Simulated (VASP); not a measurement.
Here is a VASP 6.6.1 calculation.

Contents of INCAR:

```
SYSTEM = Ta2Te7
PREC = Accurate ; ENCUT = 520
EDIFF = 1E-7 ; ISMEAR = -1
SIGMA = 0.05 ; LREAL = .False.
LASPH = .True. ; NELM = 80
ALGO = Fast ; ISIF = 2
LWAVE = .False. ; LCHARG = .False.
GGA = PE ; NBANDS = 42
```

KPOINTS

```
Automatic mesh
0
Gamma
  2 2 2
  0 0 0
```

Contents of POSCAR:

```
Ta2Te7
1.0
    6.5341120000      0.0000000000      0.0000000000
    0.0000000000      6.5341120000      0.0000000000
    0.0000000000      0.0000000000      6.8300220000
Ta Te
2 7
Direct
   -0.0010703826     -0.0010051863      0.2548435422
   -0.0010561496     -0.0010015133      0.7325797779
   -0.0009911064      0.4990509805     -0.0062995405
    0.7051080545      0.1379431513     -0.0063093501
    0.2928162235      0.8600440274     -0.0062622053
    0.8476063771      0.3183362942      0.4937208109
    0.3219046444      0.1596549003      0.4937066089
    0.1502118421      0.6796793505      0.4937049983
    0.6759203087      0.8384430815      0.4937225678
```

Potentials or basis: VASP PAW PBE potentials, release 64 (Ta_pv, Te).

Launch:

```console
$ cat potpaw_PBE.64/Ta_pv/POTCAR potpaw_PBE.64/Te/POTCAR > POTCAR
$ mpirun -np 1 vasp_std > vasp.out
```

Task: What does it give for the pressure?

Result: -0.2 GPa.

Task: What does it give for the band gap on the k mesh?

Result: None (metal or under the smearing width).

Stress tensor (GPa, compression positive):
```
 0.51  0.37  0.00
 0.37 -0.65  0.00
 0.00  0.00 -0.35
```

Caveat: the k mesh is coarse (spacing up to 0.48 Å⁻¹), so the values aren't converged. Spin-orbit coupling is left out, which matters for the levels of Ta, Te.

Time and hardware: the PBE single point behind this (9 atoms in its input) needed 2.8 min on one MPI rank of AMD EPYC 7R43 (Zen 3). The host was shared with other jobs, which can slow a run.
